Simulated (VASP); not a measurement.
# Si (P6_3/mmc) in VASP: settings compared, part 2 of 2

VASP 6.6.1. Earlier steps stand in the parts before.

### 5 Single point, PBE

Contents of INCAR:

```
SYSTEM = Si
PREC     = Accurate       ! precision mode
ENCUT    = 520            ! plane-wave cutoff, eV
EDIFF    = 1E-7           ! SCF threshold, eV
ISMEAR   = -1             ! smearing method
SIGMA    = 0.02           ! smearing width, eV
LREAL    = .FALSE.        ! projectors in reciprocal space
LASPH    = .TRUE.         ! aspherical terms in the spheres
NELM     = 60             ! most SCF steps
ALGO     = Normal         ! electronic algorithm
ISIF     = 2              ! what is computed and relaxed
LWAVE    = .FALSE.        ! write WAVECAR
LCHARG   = .FALSE.        ! write CHGCAR
GGA      = PE             ! functional
NBANDS   = 16             ! bands
```

Contents of KPOINTS:

```
Automatic mesh
0
G
  12 12 4
  0 0 0
```

Contents of POSCAR:

```
Si
1.0
    3.8321168178      0.0000000000      0.0000000000
   -1.9160584089      3.3187105145      0.0000000000
    0.0000000000      0.0000000000      6.3412384215
Si
4
Direct
    0.3333333333      0.6666666667      0.0630612420
    0.6666666667      0.3333333333      0.5630612420
    0.3333333333      0.6666666667      0.4369387580
    0.6666666667      0.3333333333      0.9369387580
```

Potentials or basis: VASP PAW PBE potentials, release 64 (Si).

Command:

```bash
$ cat potpaw_PBE.64/Si/POTCAR > POTCAR
$ mpirun -np 1 vasp_std > vasp.out
```

OUTCAR:

```text
SYSTEM = Si
   PREC = Accurate
   ENCUT = 520
   EDIFF = 1E-7
   ISMEAR = -1
   LREAL = .FALSE.
   LASPH = .TRUE.
   NELM = 60
   ISIF = 2
   GGA = PE

 ion  position               nearest neighbor table
   1  0.333  0.667  0.063-   4 2.35   4 2.35   4 2.35   3 2.37
   2  0.667  0.333  0.563-   3 2.35   3 2.35   3 2.35   4 2.37
   3  0.333  0.667  0.437-   2 2.35   2 2.35   2 2.35   1 2.37
   4  0.667  0.333  0.937-   1 2.35   1 2.35   1 2.35   2 2.37

  LATTYP: Found a hexagonal cell.
 ALAT       =     3.8321168178
 C/A-ratio  =     1.6547612515

  Lattice vectors:

 A1 = (   3.8321168178,   0.0000000000,   0.0000000000)
 A2 = (  -1.9160584089,   3.3187105145,   0.0000000000)
 A3 = (   0.0000000000,   0.0000000000,   6.3412384215)

Analysis of symmetry for initial positions (statically):
=====================================================================
 Subroutine PRICEL returns:
 Original cell was already a primitive cell.

 Routine SETGRP: Setting up the symmetry group for a
 hexagonal supercell.

 Subroutine GETGRP returns: Found 24 space group operations
 (whereof 12 operations were pure point group operations)
 out of a pool of 24 trial point group operations.

The static configuration has the point symmetry D_3d.
 The point group associated with its full space group is D_6h.

Analysis of symmetry for dynamics (positions and initial velocities):
=====================================================================
 Subroutine PRICEL returns:
 Original cell was already a primitive cell.

 Routine SETGRP: Setting up the symmetry group for a
 hexagonal supercell.

 Subroutine GETGRP returns: Found 24 space group operations
 (whereof 12 operations were pure point group operations)
 out of a pool of 24 trial point group operations.

The dynamic configuration has the point symmetry D_3d.
 The point group associated with its full space group is D_6h.

 Subroutine INISYM returns: Found 24 space group operations
[... 117 lines left out ...]
   EFERMI_NEDOS =   21; number of points for ismear=-14 and -15
   IALGO  =     38    algorithm
   IMIX   =      4    mixing-type and parameters
     AMIX     =   0.40;   BMIX     =  1.00
     AMIX_MAG =   1.60;   BMIX_MAG =  1.00
  volume/ion in A,a.u.               =      20.16       136.06
  Fermi-wavevector in a.u.,A,eV,Ry     =   0.954818  1.804345 12.404134  0.911678
  Thomas-Fermi vector in A             =   2.083600
   LORBIT       =      0    0 simple, 1 ext, 2 COOP (PROOUT), +10 PAW based schemes
   GGA     = PE    functional components
   LHFCALC =     F    Hartree Fock is set to
   AEXX    =    0.0000 exact exchange contribution
   IVDW    =     0    specifies the selected vdW correction
   LEPSILON=     F    determine dielectric tensor
   LRPA    =     F    only Hartree local field effects (RPA)
 non-spin polarized calculation
  energy-cutoff  :      520.00
  volume of cell :       80.65
 maximum number of plane-waves:      2208
 NGX is ok and might be reduce to    30
   NGX = 15   NGY = 15   NGZ = 23

 number of electron      16.0000000 magnetization

 Free energy of the ion-electron system (eV)
  ---------------------------------------------------
  ext. energy  EPLUGINS =         0.00000000
  ---------------------------------------------------
  free energy    TOTEN  =       -21.65251980 eV

  energy without entropy =      -21.65251970  energy(sigma->0) =      -21.65251975

 E-fermi :   6.2196     XC(G=0):  -9.3776

 val. band max:        6.0105090879   @ k =   0.0000   0.0000   0.0000
 cond. band min:       6.4373264218   @ k =   0.5000   0.0000   0.0000
 fundamental gap:      0.4268173339
 Fermi energy:         6.2195922720

 k-point     1 :       0.0000    0.0000    0.0000
  band No.  band energies     occupation
      1      -6.1688      2.00000
      2      -3.8960      2.00000
      3      -1.1958      2.00000
      4       4.5012      2.00000
      5       4.5012      2.00000
      6       5.6521      2.00000
[... 433 lines left out ...]
      3      -0.7279      2.00000
      4       1.0299      2.00000
      5       1.7362      2.00000
      6       3.4047      2.00000
[... 8 lines left out ...]
     15      12.9854      0.00000
     16      13.3147      0.00000

 [... further k-points ...]
[... 5 lines left out ...]
  --------------------------------------------------------------------------------------
  -------------------------------------------------------------------------------------
  Total        0.6253691      0.6253691      0.5282373      0.0000000      0.0000000      0.0000000
  in kB       12.4240966     12.4240966     10.4943963      0.0000000      0.0000000      0.0000000
  external PRESSURE =      11.7808631 kB  Pullay stress =       0.0000000 kB

 VOLUME and BASIS-vectors are now :
 -----------------------------------------------------------------------------
  energy-cutoff  :      520.00
  volume of cell :       80.65
      direct lattice vectors                 reciprocal lattice vectors
     3.832116818  0.000000000  0.000000000     0.260952379  0.150660926  0.000000000
    -1.916058409  3.318710515  0.000000000     0.000000000  0.301321852  0.000000000
     0.000000000  0.000000000  6.341238421     0.000000000  0.000000000  0.157697903

 POSITION                                       TOTAL-FORCE (eV/Angst)
 -----------------------------------------------------------------------------------
     -0.00000      2.21247      0.39989        -0.000000     -0.000000     -0.003227
      1.91606      1.10624      3.57051        -0.000000      0.000000     -0.003227
     -0.00000      2.21247      2.77073         0.000000     -0.000000      0.003227
      1.91606      1.10624      5.94135         0.000000      0.000000      0.003227
 -----------------------------------------------------------------------------------
    total drift:                               -0.000000      0.000000     -0.000000

  FREE ENERGIE OF THE ION-ELECTRON SYSTEM (eV)
  ---------------------------------------------------
  free  energy   TOTEN  =       -21.6525197952 eV

  energy  without entropy=      -21.6525197011  energy(sigma->0) =      -21.65251975
```

stdout:

```text
POSCAR found type information on POSCAR Si
 POSCAR found :  1 types and       4 ions
 scaLAPACK will be used
 LDA part: xc-table for (Slater+PW92), standard interpolation
 POSCAR, INCAR and KPOINTS ok, starting setup
 FFT: planning ... GRIDC
 FFT: planning ... GRID_SOFT
 FFT: planning ... GRID
 WAVECAR not read
 entering main loop
```

Wall time 90 s (1 thread of Intel Xeon Platinum 8259CL at 2.50GHz (Skylake/Cascade Lake), shared host); peak memory 0.21 GiB.

Results:

* Free energy: -21.6525 eV
* Pressure: 1.2 GPa
* Largest force: 0.003 eV/Å
* Band gap on the k mesh: 0.43 eV, indirect (least direct gap 1.04 eV)

Forces in eV/Å, atoms in the order of the input:
```
Si   0.000  0.000 -0.003
Si   0.000  0.000 -0.003
Si   0.000  0.000  0.003
Si   0.000  0.000  0.003
```

Levels at points of the mesh, in eV from the valence-band top:
```
           k point  band 5  band 6  band 7  band 8  band 9  band 10  band 11  band 12
(0.00, 0.00, 0.00)   -1.51   -0.36    0.00    0.00    1.04     2.01     2.01     2.32
(0.50, 0.00, 0.00)   -4.65   -3.04   -2.98   -1.44    0.43     2.34     2.99     3.12
(0.00, 0.00, 0.50)   -0.92   -0.92   -0.92   -0.92    1.81     1.81     2.98     2.98
(0.50, 0.00, 0.50)   -2.45   -2.45   -2.41   -2.41    0.92     0.92     1.67     1.67
```

A k mesh can miss the band edges.

### 6 Single point, LDA

Contents of INCAR:

```
SYSTEM = Si
ALGO = Normal
EDIFF = 1E-7
ENCUT = 520
GGA = CA
ISIF = 2
ISMEAR = 0
LASPH = .True.
LCHARG = .True.
LELF = .True.
LREAL = .False.
LVHAR = .True.
LWAVE = .False.
NBANDS = 16
NELM = 60
PREC = Accurate
SIGMA = 0.01
```

Contents of KPOINTS:

```
k-points
0
Gamma
  12 12 4
  0 0 0
```

POSCAR is that of step 5.

Potentials or basis: VASP PAW LDA potentials, release 64 (Si).

Command:

```bash
$ cat potpaw_LDA.64/Si/POTCAR > POTCAR
$ mpirun -np 1 vasp_std > vasp.out
```

OUTCAR:

```text
SYSTEM = Si
   EDIFF = 1E-7
   ENCUT = 520
   GGA = CA
   ISIF = 2
   ISMEAR = 0
   LASPH = .True.
   LREAL = .False.
   NELM = 60
   PREC = Accurate

 ion  position               nearest neighbor table
   1  0.333  0.667  0.063-   4 2.35   4 2.35   4 2.35   3 2.37
   2  0.667  0.333  0.563-   3 2.35   3 2.35   3 2.35   4 2.37
   3  0.333  0.667  0.437-   2 2.35   2 2.35   2 2.35   1 2.37
   4  0.667  0.333  0.937-   1 2.35   1 2.35   1 2.35   2 2.37

  LATTYP: Found a hexagonal cell.
 ALAT       =     3.8321168178
 C/A-ratio  =     1.6547612515

  Lattice vectors:

 A1 = (   3.8321168178,   0.0000000000,   0.0000000000)
 A2 = (  -1.9160584089,   3.3187105145,   0.0000000000)
 A3 = (   0.0000000000,   0.0000000000,   6.3412384215)

Analysis of symmetry for initial positions (statically):
=====================================================================
 Subroutine PRICEL returns:
 Original cell was already a primitive cell.

 Routine SETGRP: Setting up the symmetry group for a
 hexagonal supercell.

 Subroutine GETGRP returns: Found 24 space group operations
 (whereof 12 operations were pure point group operations)
 out of a pool of 24 trial point group operations.

The static configuration has the point symmetry D_3d.
 The point group associated with its full space group is D_6h.

Analysis of symmetry for dynamics (positions and initial velocities):
=====================================================================
 Subroutine PRICEL returns:
 Original cell was already a primitive cell.

 Routine SETGRP: Setting up the symmetry group for a
 hexagonal supercell.

 Subroutine GETGRP returns: Found 24 space group operations
 (whereof 12 operations were pure point group operations)
 out of a pool of 24 trial point group operations.

The dynamic configuration has the point symmetry D_3d.
 The point group associated with its full space group is D_6h.

[... 117 lines left out ...]
   ISMEAR =     0;   SIGMA  =   0.01  broadening in eV -4-tet -1-fermi 0-gaus
   EFERMI_NEDOS =   21; number of points for ismear=-14 and -15
   IALGO  =     38    algorithm
   IMIX   =      4    mixing-type and parameters
     AMIX     =   0.40;   BMIX     =  1.00
     AMIX_MAG =   1.60;   BMIX_MAG =  1.00
  volume/ion in A,a.u.               =      20.16       136.06
  Fermi-wavevector in a.u.,A,eV,Ry     =   0.954818  1.804345 12.404134  0.911678
  Thomas-Fermi vector in A             =   2.083600
   LORBIT       =      0    0 simple, 1 ext, 2 COOP (PROOUT), +10 PAW based schemes
   GGA     = CA    functional components
   LHFCALC =     F    Hartree Fock is set to
   AEXX    =    0.0000 exact exchange contribution
   IVDW    =     0    specifies the selected vdW correction
   LEPSILON=     F    determine dielectric tensor
   LRPA    =     F    only Hartree local field effects (RPA)
 non-spin polarized calculation
 Gauss-broadening in eV      SIGMA  =   0.01
  energy-cutoff  :      520.00
  volume of cell :       80.65
 maximum number of plane-waves:      2208
 NGX is ok and might be reduce to    30
   NGX = 15   NGY = 15   NGZ = 23

 number of electron      16.0000000 magnetization

 Free energy of the ion-electron system (eV)
  ---------------------------------------------------
  ext. energy  EPLUGINS =         0.00000000
  ---------------------------------------------------
  free energy    TOTEN  =       -23.78897317 eV

  energy without entropy =      -23.78897317  energy(sigma->0) =      -23.78897317

 E-fermi :   6.0250     XC(G=0):  -9.5756

 val. band max:        5.9517370373   @ k =   0.0000   0.0000   0.0000
 cond. band min:       6.2720853014   @ k =   0.5000   0.0000   0.0000
 fundamental gap:      0.3203482641
 Fermi energy:         6.0249814692

 k-point     1 :       0.0000    0.0000    0.0000
  band No.  band energies     occupation
      1      -6.2258      2.00000
      2      -3.9472      2.00000
      3      -1.2778      2.00000
      4       4.4455      2.00000
      5       4.4455      2.00000
      6       5.5942      2.00000
[... 433 lines left out ...]
      3      -0.7920      2.00000
      4       0.9596      2.00000
      5       1.6503      2.00000
      6       3.3443      2.00000
[... 8 lines left out ...]
     15      12.8619      0.00000
     16      13.1565      0.00000

 [... further k-points ...]
[... 5 lines left out ...]
  --------------------------------------------------------------------------------------
  -------------------------------------------------------------------------------------
  Total       -1.0705393     -1.0705393     -1.1296768      0.0000000      0.0000000      0.0000000
  in kB      -21.2682139    -21.2682139    -22.4430875      0.0000000      0.0000000      0.0000000
  external PRESSURE =     -21.6598384 kB  Pullay stress =       0.0000000 kB

 VOLUME and BASIS-vectors are now :
 -----------------------------------------------------------------------------
  energy-cutoff  :      520.00
  volume of cell :       80.65
      direct lattice vectors                 reciprocal lattice vectors
     3.832116818  0.000000000  0.000000000     0.260952379  0.150660926  0.000000000
    -1.916058409  3.318710515  0.000000000     0.000000000  0.301321852  0.000000000
     0.000000000  0.000000000  6.341238421     0.000000000  0.000000000  0.157697903

 POSITION                                       TOTAL-FORCE (eV/Angst)
 -----------------------------------------------------------------------------------
     -0.00000      2.21247      0.39989        -0.000000     -0.000000     -0.011176
      1.91606      1.10624      3.57051         0.000000      0.000000     -0.011176
     -0.00000      2.21247      2.77073        -0.000000     -0.000000      0.011176
      1.91606      1.10624      5.94135         0.000000      0.000000      0.011176
 -----------------------------------------------------------------------------------
    total drift:                               -0.000000      0.000000     -0.000000

  FREE ENERGIE OF THE ION-ELECTRON SYSTEM (eV)
  ---------------------------------------------------
  free  energy   TOTEN  =       -23.7889731718 eV

  energy  without entropy=      -23.7889731718  energy(sigma->0) =      -23.78897317
```

OSZICAR:

```text
N       E                     dE             d eps       ncg     rms          rms(c)
DAV:   1     0.251335278811E+02    0.25134E+02   -0.59639E+03  1824   0.818E+02
DAV:   2    -0.223135918454E+02   -0.47447E+02   -0.43028E+02  2496   0.122E+02
DAV:   3    -0.242793457500E+02   -0.19658E+01   -0.19501E+01  2488   0.233E+01
DAV:   4    -0.243039683779E+02   -0.24623E-01   -0.24617E-01  2248   0.336E+00
DAV:   5    -0.243044238464E+02   -0.45547E-03   -0.45541E-03  2544   0.433E-01    0.702E+00
DAV:   6    -0.239508557410E+02    0.35357E+00   -0.13860E-01  2120   0.172E+00    0.420E+00
DAV:   7    -0.237887095133E+02    0.16215E+00   -0.27013E-01  2208   0.244E+00    0.286E-01
DAV:   8    -0.237890249912E+02   -0.31548E-03   -0.21765E-02  2184   0.758E-01    0.104E-01
DAV:   9    -0.237889408470E+02    0.84144E-04   -0.64357E-04  2480   0.138E-01    0.840E-02
DAV:  10    -0.237889745501E+02   -0.33703E-04   -0.61976E-05  2256   0.424E-02    0.437E-02
DAV:  11    -0.237889731452E+02    0.14049E-05   -0.39132E-06  2392   0.106E-02    0.567E-03
DAV:  12    -0.237889731718E+02   -0.26593E-07   -0.15756E-07  2048   0.221E-03
   1 F= -.23788973E+02 E0= -.23788973E+02  d E =-.984535E-28
```

Wall time 80 s (1 thread of Intel Xeon Platinum 8259CL at 2.50GHz (Skylake/Cascade Lake), shared host); peak memory 0.18 GiB.

What came out:

```yaml
Free_energy: -23.7890 eV
Pressure: -2.2 GPa
Largest_force: 0.011 eV/Å
Band_gap_on_the_k_mesh: 0.32 eV, indirect (least direct gap 0.93 eV)
```

Forces in eV/Å, atoms in the order of the input:
```
Si   0.000  0.000 -0.011
Si   0.000  0.000 -0.011
Si   0.000  0.000  0.011
Si   0.000  0.000  0.011
```

Stress tensor (GPa, compression positive):
```
-2.13  0.00  0.00
 0.00 -2.13  0.00
 0.00  0.00 -2.24
```

### 7 Overview

| level | potentials or basis | cell | k mesh | smearing | gap on the mesh (eV) | pressure (GPa) | largest force (eV/Å) |
| --- | --- | --- | --- | --- | --- | --- | --- |
| PBE | VASP PAW PBE potentials, release 64 (Si) | a = 3.832, b = 3.832, c = 6.341 Å, angles 90.0, 90.0, 120.0°, 4 atoms | 6 × 6 × 2 | gaussian 0.01 eV | 0.42 | 1.3 | 0.04 |
| LDA | VASP PAW LDA potentials, release 64 (Si) | a = 3.802, b = 3.802, c = 6.289 Å, angles 90.0, 90.0, 120.0°, 4 atoms | 12 × 12 × 4 | fermi-dirac 0.02 eV | 0.27 | 0.0 | - |
| PBE | VASP PAW PBE potentials, release 64 (Si) | a = 3.832, b = 3.832, c = 6.341 Å, angles 90.0, 90.0, 120.0°, 4 atoms | 12 × 12 × 4 | fermi-dirac 0.02 eV | 0.43 | 1.2 | - |
| LDA | VASP PAW LDA potentials, release 64 (Si) | a = 3.832, b = 3.832, c = 6.341 Å, angles 90.0, 90.0, 120.0°, 4 atoms | 12 × 12 × 4 | gaussian 0.01 eV | 0.32 | -2.2 | 0.01 |

Alike in all rows: task single point; no spin polarisation; cutoff (eV) 520.

Caveats: some runs use coarse meshes.

Total energies depend on the potentials used, so only differences within one code and one set of settings carry meaning.
